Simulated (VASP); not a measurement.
# Mo3Pt (Pm-3m) in VASP: a series of runs

The runs below take Mo3Pt through single point, with PBEsol.

All numbers are computed with VASP 6.6.1; they aren't measurements. Logs are shortened: lines on timing, memory, paths and dates and some standing lists are left out, and cuts for length are marked.

### 1 The cell of the first run

The structure is cubic, space group Pm-3m (No. 221). The conventional cell has a = 3.974 Å, b = 3.974 Å, c = 3.974 Å, α = 90.00°, β = 90.00°, γ = 90.00°. Mo (site symmetry 4/mmm) has 8 Mo at 2.81 Å and 4 Pt at 2.81 Å within 3.7 Å. Pt (site symmetry m-3m) has 12 Mo at 2.81 Å within 3.7 Å.

### 2 Single point, PBEsol

INCAR

```
PREC = Accurate ; ENCUT = 500
EDIFF = 1E-6 ; ISMEAR = -1
SIGMA = 0.1 ; LREAL = F
LASPH = T ; NELM = 120
ALGO = Normal ; ISIF = 2
LWAVE = F ; LCHARG = T
GGA = PS ; LELF = T
LVHAR = T ; NBANDS = 34
GGA_COMPAT = F
```

KPOINTS

```
regular mesh
0
Gamma
  2 2 2
```

POSCAR

```
Mo3Pt
1.0
    3.9739840000      0.0000000000      0.0000000000
    0.0000000000      3.9739840000      0.0000000000
    0.0000000000      0.0000000000      3.9739840000
Mo Pt
3 1
Direct
    0.0000000000      0.5000000000      0.5000000000
    0.5000000000      0.0000000000      0.5000000000
    0.5000000000      0.5000000000      0.0000000000
    0.0000000000      0.0000000000      0.0000000000
```

Potentials or basis: VASP PAW PBE potentials, release 64 (Mo_sv, Pt).

On the command line:

```console
> cat potpaw_PBE.64/Mo_sv/POTCAR potpaw_PBE.64/Pt/POTCAR > POTCAR
> mpirun -np 1 vasp_std > vasp.out
```

OUTCAR:

```text
PREC = Accurate
   ENCUT = 500
   EDIFF = 1E-6
   ISMEAR = -1
   LREAL = F
   LASPH = T
   NELM = 120
   ISIF = 2
   GGA = PS

 ion  position               nearest neighbor table
   1  0.000  0.500  0.500-   2 2.81   3 2.81   4 2.81   3 2.81   4 2.81   2 2.81   4 2.81   4 2.81
                             2 2.81   3 2.81   3 2.81   2 2.81
   2  0.500  0.000  0.500-   1 2.81   3 2.81   4 2.81   3 2.81   4 2.81   1 2.81   3 2.81   3 2.81
                             1 2.81   4 2.81   4 2.81   1 2.81
   3  0.500  0.500  0.000-   1 2.81   2 2.81   4 2.81   1 2.81   2 2.81   2 2.81   4 2.81   2 2.81
                             1 2.81   4 2.81   1 2.81   4 2.81
   4  0.000  0.000  0.000-   1 2.81   2 2.81   3 2.81   1 2.81   2 2.81   1 2.81   3 2.81   1 2.81
                             2 2.81   3 2.81   2 2.81   3 2.81

  LATTYP: Found a simple cubic cell.
 ALAT       =     3.9739840000

  Lattice vectors:

 A1 = (   3.9739840000,   0.0000000000,   0.0000000000)
 A2 = (   0.0000000000,   3.9739840000,   0.0000000000)
 A3 = (   0.0000000000,   0.0000000000,   3.9739840000)

Analysis of symmetry for initial positions (statically):
=====================================================================
 Subroutine PRICEL returns:
 Original cell was already a primitive cell.

 Routine SETGRP: Setting up the symmetry group for a
 simple cubic supercell.

 Subroutine GETGRP returns: Found 48 space group operations
 (whereof 48 operations were pure point group operations)
 out of a pool of 48 trial point group operations.

The static configuration has the point symmetry O_h .

Analysis of symmetry for dynamics (positions and initial velocities):
=====================================================================
 Subroutine PRICEL returns:
 Original cell was already a primitive cell.

 Routine SETGRP: Setting up the symmetry group for a
 simple cubic supercell.

 Subroutine GETGRP returns: Found 48 space group operations
 (whereof 48 operations were pure point group operations)
 out of a pool of 48 trial point group operations.

The dynamic configuration has the point symmetry O_h .

 Subroutine INISYM returns: Found 48 space group operations
 (whereof 48 operations are pure point group operations),
 and found     1 'primitive' translations

----------------------------------------------------------------------------------------

                                     Primitive cell

  volume of cell :      62.7593

  direct lattice vectors                    reciprocal lattice vectors
     3.973984000  0.000000000  0.000000000     0.251636645  0.000000000  0.000000000
     0.000000000  3.973984000  0.000000000     0.000000000  0.251636645  0.000000000
     0.000000000  0.000000000  3.973984000     0.000000000  0.000000000  0.251636645

  length of vectors
     3.973984000  3.973984000  3.973984000     0.251636645  0.251636645  0.251636645

  position of ions in fractional coordinates (direct lattice)
     0.000000000  0.500000000  0.500000000
     0.500000000  0.000000000  0.500000000
     0.500000000  0.500000000  0.000000000
     0.000000000  0.000000000  0.000000000

  ion indices of the primitive-cell ions
   primitive index   ion index
                 1           1
                 2           2
                 3           3
                 4           4

----------------------------------------------------------------------------------------

 KPOINTS: regular mesh

Automatic generation of k-mesh.
 Grid dimensions read from file:
 generate k-points for:    2    2    2

 Generating k-lattice:

  Cartesian coordinates                     Fractional coordinates (reciprocal lattice)
     0.125818322  0.000000000  0.000000000     0.500000000  0.000000000  0.000000000
     0.000000000  0.125818322  0.000000000     0.000000000  0.500000000  0.000000000
     0.000000000  0.000000000  0.125818322     0.000000000  0.000000000  0.500000000

  Length of vectors
     0.125818322  0.125818322  0.125818322

  Shift w.r.t. Gamma in fractional coordinates (k-lattice)
     0.000000000  0.000000000  0.000000000

 Subroutine IBZKPT returns following result:
 ===========================================

 Found      4 irreducible k-points:

 Following reciprocal coordinates:
            Coordinates               Weight
  0.000000  0.000000  0.000000      1.000000
  0.500000  0.000000  0.000000      3.000000
  0.500000  0.500000  0.000000      3.000000
  0.500000  0.500000  0.500000      1.000000
   k-points           NKPTS =      4   k-points in BZ     NKDIM =      4   number of bands    NBANDS=     34
   number of dos      NEDOS =    301   number of ions     NIONS =      4
   total plane-waves  NPLWV =  27000
   dimension x,y,z NGX =    30 NGY =   30 NGZ =   30
   dimension x,y,z NGXF=    60 NGYF=   60 NGZF=   60
   ions per type =               3   1
   NGX,Y,Z   is equivalent  to a cutoff of  12.55, 12.55, 12.55 a.u.
   NGXF,Y,Z  is equivalent  to a cutoff of  25.10, 25.10, 25.10 a.u.
 SYSTEM =  unknown system
   PREC   = accura    normal or accurate (medium, high low for compatibility)
   ISTART =      0    job   : 0-new  1-cont  2-samecut
   ICHARG =      2    charge: 1-file 2-atom 10-const
   ISPIN  =      1    spin polarized calculation?
   LNONCOLLINEAR =      F non collinear calculations
   LSORBIT =      F    spin-orbit coupling
   LASPH  =      T    aspherical Exc in radial PAW
   ENCUT  =  500.0 eV  36.75 Ry    6.06 a.u.   7.25  7.25  7.25*2*pi/ulx,y,z
   NELM   =    120;   NELMIN=  2; NELMDL= -5     # of ELM steps
   EDIFF  = 0.1E-05   stopping-criterion for ELM
   LREAL  =      F    real-space projection
   EDIFFG = 0.1E-04   stopping-criterion for IOM
   NSW    =      0    number of steps for IOM
   IBRION =     -1    ionic relax: 0-MD 1-quasi-New 2-CG
   NFREE  =      0    steps in history (QN), initial steepest desc. (CG)
   ISIF   =      2    stress and relaxation
   ISYM   =      2    0-nonsym 1-usesym 2-fastsym
   POTIM  = 0.5000    time-step for ionic-motion
   TEBEG  =    0.0;   TEEND  =   0.0 temperature during run
   PSTRESS=    0.0 pullay stress
   NELECT =      52.0000    total number of electrons
   NUPDOWN=      -1.0000    fix difference up-down
   EMIN   =  10.00;   EMAX   =-10.00  energy-range for DOS
   EFERMI =   0.00;   METHOD = LEGACY
   ISMEAR =    -1;   SIGMA  =   0.10  broadening in eV -4-tet -1-fermi 0-gaus
   EFERMI_NEDOS =   21; number of points for ismear=-14 and -15
   IALGO  =     38    algorithm
   IMIX   =      4    mixing-type and parameters
     AMIX     =   0.40;   BMIX     =  1.00
     AMIX_MAG =   1.60;   BMIX_MAG =  1.00
  volume/ion in A,a.u.               =      15.69       105.88
  Fermi-wavevector in a.u.,A,eV,Ry     =   1.537623  2.905686 32.168038  2.364284
  Thomas-Fermi vector in A             =   2.644106
   LORBIT       =      0    0 simple, 1 ext, 2 COOP (PROOUT), +10 PAW based schemes
   GGA     = PS    functional components
   LHFCALC =     F    Hartree Fock is set to
   AEXX    =    0.0000 exact exchange contribution
   IVDW    =     0    specifies the selected vdW correction
   LEPSILON=     F    determine dielectric tensor
   LRPA    =     F    only Hartree local field effects (RPA)
 non-spin polarized calculation
  energy-cutoff  :      500.00
  volume of cell :       62.76
 maximum number of plane-waves:      1622
 NGX is ok and might be reduce to    30
   NGX = 15   NGY = 15   NGZ = 15

 number of electron      52.0000019 magnetization

 Free energy of the ion-electron system (eV)
  ---------------------------------------------------
  ext. energy  EPLUGINS =         0.00000000
  ---------------------------------------------------
  free energy    TOTEN  =       -41.45669593 eV

  energy without entropy =      -41.12563038  energy(sigma->0) =      -41.29116316

 E-fermi :  12.2181     XC(G=0): -13.4577

 val. band max:       12.1678510849   @ k =   0.5000   0.5000   0.0000
 cond. band min:      12.2770131988   @ k =   0.5000   0.5000   0.0000
 fundamental gap:      0.1091621140
 Fermi energy:        12.2180738459

 k-point     1 :       0.0000    0.0000    0.0000
  band No.  band energies     occupation
      1     -48.8507      2.00000
      2     -48.6055      2.00000
      3     -48.6055      2.00000
      4     -23.3142      2.00000
      5     -23.3142      2.00000
      6     -23.3142      2.00000
[... 26 lines left out ...]
     33      15.7658      0.00000
     34      16.5111      0.00000

 k-point     2 :       0.5000    0.0000    0.0000
  band No.  band energies     occupation
      1     -48.7685      2.00000
      2     -48.6876      2.00000
      3     -48.6048      2.00000
      4     -23.1426      2.00000
      5     -23.1426      2.00000
      6     -22.9876      2.00000
[... 26 lines left out ...]
     33      14.7063      0.00000
     34      16.5180      0.00000

 k-point     3 :       0.5000    0.5000    0.0000
  band No.  band energies     occupation
      1     -48.6869      2.00000
      2     -48.6862      2.00000
      3     -48.6862      2.00000
      4     -23.3067      2.00000
      5     -23.1663      2.00000
      6     -22.8923      2.00000
[... 26 lines left out ...]
     33      15.8976      0.00000
     34      16.0641      0.00000

 k-point     4 :       0.5000    0.5000    0.5000
  band No.  band energies     occupation
      1     -48.6856      2.00000
      2     -48.6856      2.00000
      3     -48.6856      2.00000
      4     -23.5566      2.00000
      5     -23.2914      2.00000
      6     -23.2914      2.00000
[... 26 lines left out ...]
     33      14.6057      0.00000
     34      15.8640      0.00000

------------------------ aborting loop because EDIFF is reached ----------------------------------------

  FORCE on cell =-STRESS in cart. coord.  units (eV):
  Direction    XX          YY          ZZ          XY          YZ          ZX
  --------------------------------------------------------------------------------------
  -------------------------------------------------------------------------------------
  Total       -2.0495136     -2.0495136     -2.0495136     -0.0000000     -0.0000000      0.0000000
  in kB      -52.3218436    -52.3218436    -52.3218436     -0.0000000     -0.0000000      0.0000000
  external PRESSURE =     -52.3218436 kB  Pullay stress =       0.0000000 kB

 VOLUME and BASIS-vectors are now :
 -----------------------------------------------------------------------------
  energy-cutoff  :      500.00
  volume of cell :       62.76
      direct lattice vectors                 reciprocal lattice vectors
     3.973984000  0.000000000  0.000000000     0.251636645  0.000000000  0.000000000
     0.000000000  3.973984000  0.000000000     0.000000000  0.251636645  0.000000000
     0.000000000  0.000000000  3.973984000     0.000000000  0.000000000  0.251636645

 POSITION                                       TOTAL-FORCE (eV/Angst)
 -----------------------------------------------------------------------------------
      0.00000      1.98699      1.98699         0.000000      0.000000      0.000000
      1.98699      0.00000      1.98699         0.000000      0.000000      0.000000
      1.98699      1.98699      0.00000         0.000000      0.000000      0.000000
      0.00000      0.00000      0.00000         0.000000      0.000000      0.000000
 -----------------------------------------------------------------------------------
    total drift:                                0.000000      0.000000     -0.000000

  FREE ENERGIE OF THE ION-ELECTRON SYSTEM (eV)
  ---------------------------------------------------
  free  energy   TOTEN  =       -41.4566959335 eV

  energy  without entropy=      -41.1256303774  energy(sigma->0) =      -41.29116316
```

Wall time 6.5 s (1 thread of Intel Xeon 6975P-C (Granite Rapids), shared host); peak memory 0.16 GiB.

What came out:

```
Free energy            : -41.4567 eV
Pressure               : -5.2 GPa
Band gap on the k mesh : zero (bands 26 and 27 overlap by 2.38 eV)
```

Levels at points of the mesh, in eV from the Fermi level:
```csv
k point,band 22,band 23,band 24,band 25,band 26,band 27,band 28,band 29
"(0.00, 0.00, 0.00)",-2.21,-0.20,-0.20,2.33,2.33,2.33,2.71,2.71
"(0.50, 0.00, 0.00)",-2.69,-2.69,-0.57,-0.39,-0.39,0.27,0.52,0.68
"(0.50, 0.50, 0.00)",-2.42,-2.42,-2.40,-2.35,-0.05,-0.05,0.06,0.08
"(0.50, 0.50, 0.50)",-1.44,-1.44,-1.44,0.16,0.16,0.16,1.18,2.10
```

Caveat: the k points lie up to 0.79 Å⁻¹ apart, too coarse for converged energies and pressures of a metal; the PAW data sets were made with another functional, which shifts forces and pressure a little; spin-orbit coupling is left out, which moves the levels of the heavy elements.

### 3 Single point, PBEsol

INCAR

```
SYSTEM = Mo3Pt
PREC = Accurate
ENCUT = 500
EDIFF = 1E-6
ISMEAR = -1
SIGMA = 0.1
LREAL = .FALSE.
LASPH = .TRUE.
NELM = 120
ALGO = Normal
ISIF = 2
LWAVE = .FALSE.
LCHARG = .FALSE.
GGA = PS
NBANDS = 34
GGA_COMPAT = .FALSE.
```

KPOINTS

```
regular mesh
0
G
  3 3 3
  0 0 0
```

POSCAR is that of step 2.

Potentials or basis: VASP PAW PBE potentials, release 64 (Mo_sv, Pt).

On the command line:

```console
> cat potpaw_PBE.64/Mo_sv/POTCAR potpaw_PBE.64/Pt/POTCAR > POTCAR
> mpirun -np 1 vasp_std > vasp.out
```

Run time: 6.3 s. Hardware: 1 thread of Intel Xeon 6975P-C (Granite Rapids), shared host; peak memory 0.16 GiB.

It converged, with:

| Item | Value |
| --- | --- |
| Free energy | -43.0531 eV |
| Pressure | -10.4 GPa |
| Band gap on the k mesh | zero (bands 26 and 27 overlap by 3.36 eV) |

Levels at points of the mesh, in eV from the Fermi level:
| k point | band 23 | band 24 | band 25 | band 26 | band 27 | band 28 |
| --- | --- | --- | --- | --- | --- | --- |
| (0.00, 0.00, 0.00) | 0.33 | 0.33 | 2.84 | 2.84 | 2.84 | 3.14 |

Caveat: the k points lie up to 0.53 Å⁻¹ apart, too coarse for converged energies and pressures of a metal; the PAW data sets were made with another functional, which shifts forces and pressure a little; spin-orbit coupling is left out, which moves the levels of the heavy elements.

### 4 Single point, PBEsol

INCAR

```
SYSTEM = Mo3Pt
PREC = Accurate ; ENCUT = 500
EDIFF = 1E-6 ; ISMEAR = -1
SIGMA = 0.1 ; LREAL = .False.
LASPH = .True. ; NELM = 120
ALGO = Normal ; ISIF = 2
LWAVE = .False. ; LCHARG = .False.
GGA = PS ; NBANDS = 34
GGA_COMPAT = .False.
```

KPOINTS

```
Automatic mesh
0
Gamma
  4 4 4
  0 0 0
```

POSCAR is that of step 3.

On the command line:

```console
> cat potpaw_PBE.64/Mo_sv/POTCAR potpaw_PBE.64/Pt/POTCAR > POTCAR
> mpirun -np 1 vasp_std > vasp.out
```

Wall time 9.7 s (1 thread of Intel Xeon 6975P-C (Granite Rapids), shared host); peak memory 0.17 GiB.

Results (log left out):

```yaml
Free_energy: -42.7740 eV
Pressure: -9.5 GPa
Band_gap_on_the_k_mesh: zero (bands 26 and 27 overlap by 3.58 eV)
```

Levels at points of the mesh, in eV from the Fermi level:
```csv
k point,band 24,band 25,band 26,band 27,band 28,band 29
"(0.00, 0.00, 0.00)",0.20,2.69,2.69,2.69,3.00,3.00
"(0.50, 0.00, 0.00)",-0.21,-0.07,-0.07,0.57,0.90,1.00
"(0.50, 0.50, 0.00)",-2.05,-2.00,0.27,0.27,0.39,0.39
"(0.50, 0.50, 0.50)",-1.11,0.64,0.64,0.64,1.56,2.42
```

Caveat: the k points lie up to 0.40 Å⁻¹ apart, too coarse for converged energies and pressures of a metal; the PAW data sets were made with another functional, which shifts forces and pressure a little; spin-orbit coupling is left out, which moves the levels of the heavy elements.

### 5 Summary

```tsv
k mesh	gap on the mesh (eV)	pressure (GPa)
2 × 2 × 2	none	-5.2
3 × 3 × 3	none	-10.4
4 × 4 × 4	none	-9.5
```

Alike in all rows: task single point; level PBEsol; potentials or basis VASP PAW PBE potentials, release 64 (Mo_sv, Pt); no spin polarisation; cell as given; cutoff (eV) 500; smearing fermi-dirac 0.1 eV.

Caveats: all runs use coarse meshes; the PAW data sets were made with another functional, which shifts forces and pressure a little; spin-orbit coupling is left out, which moves the levels of the heavy elements.

Total energies depend on the potentials used, so only differences within one code and one set of settings carry meaning.
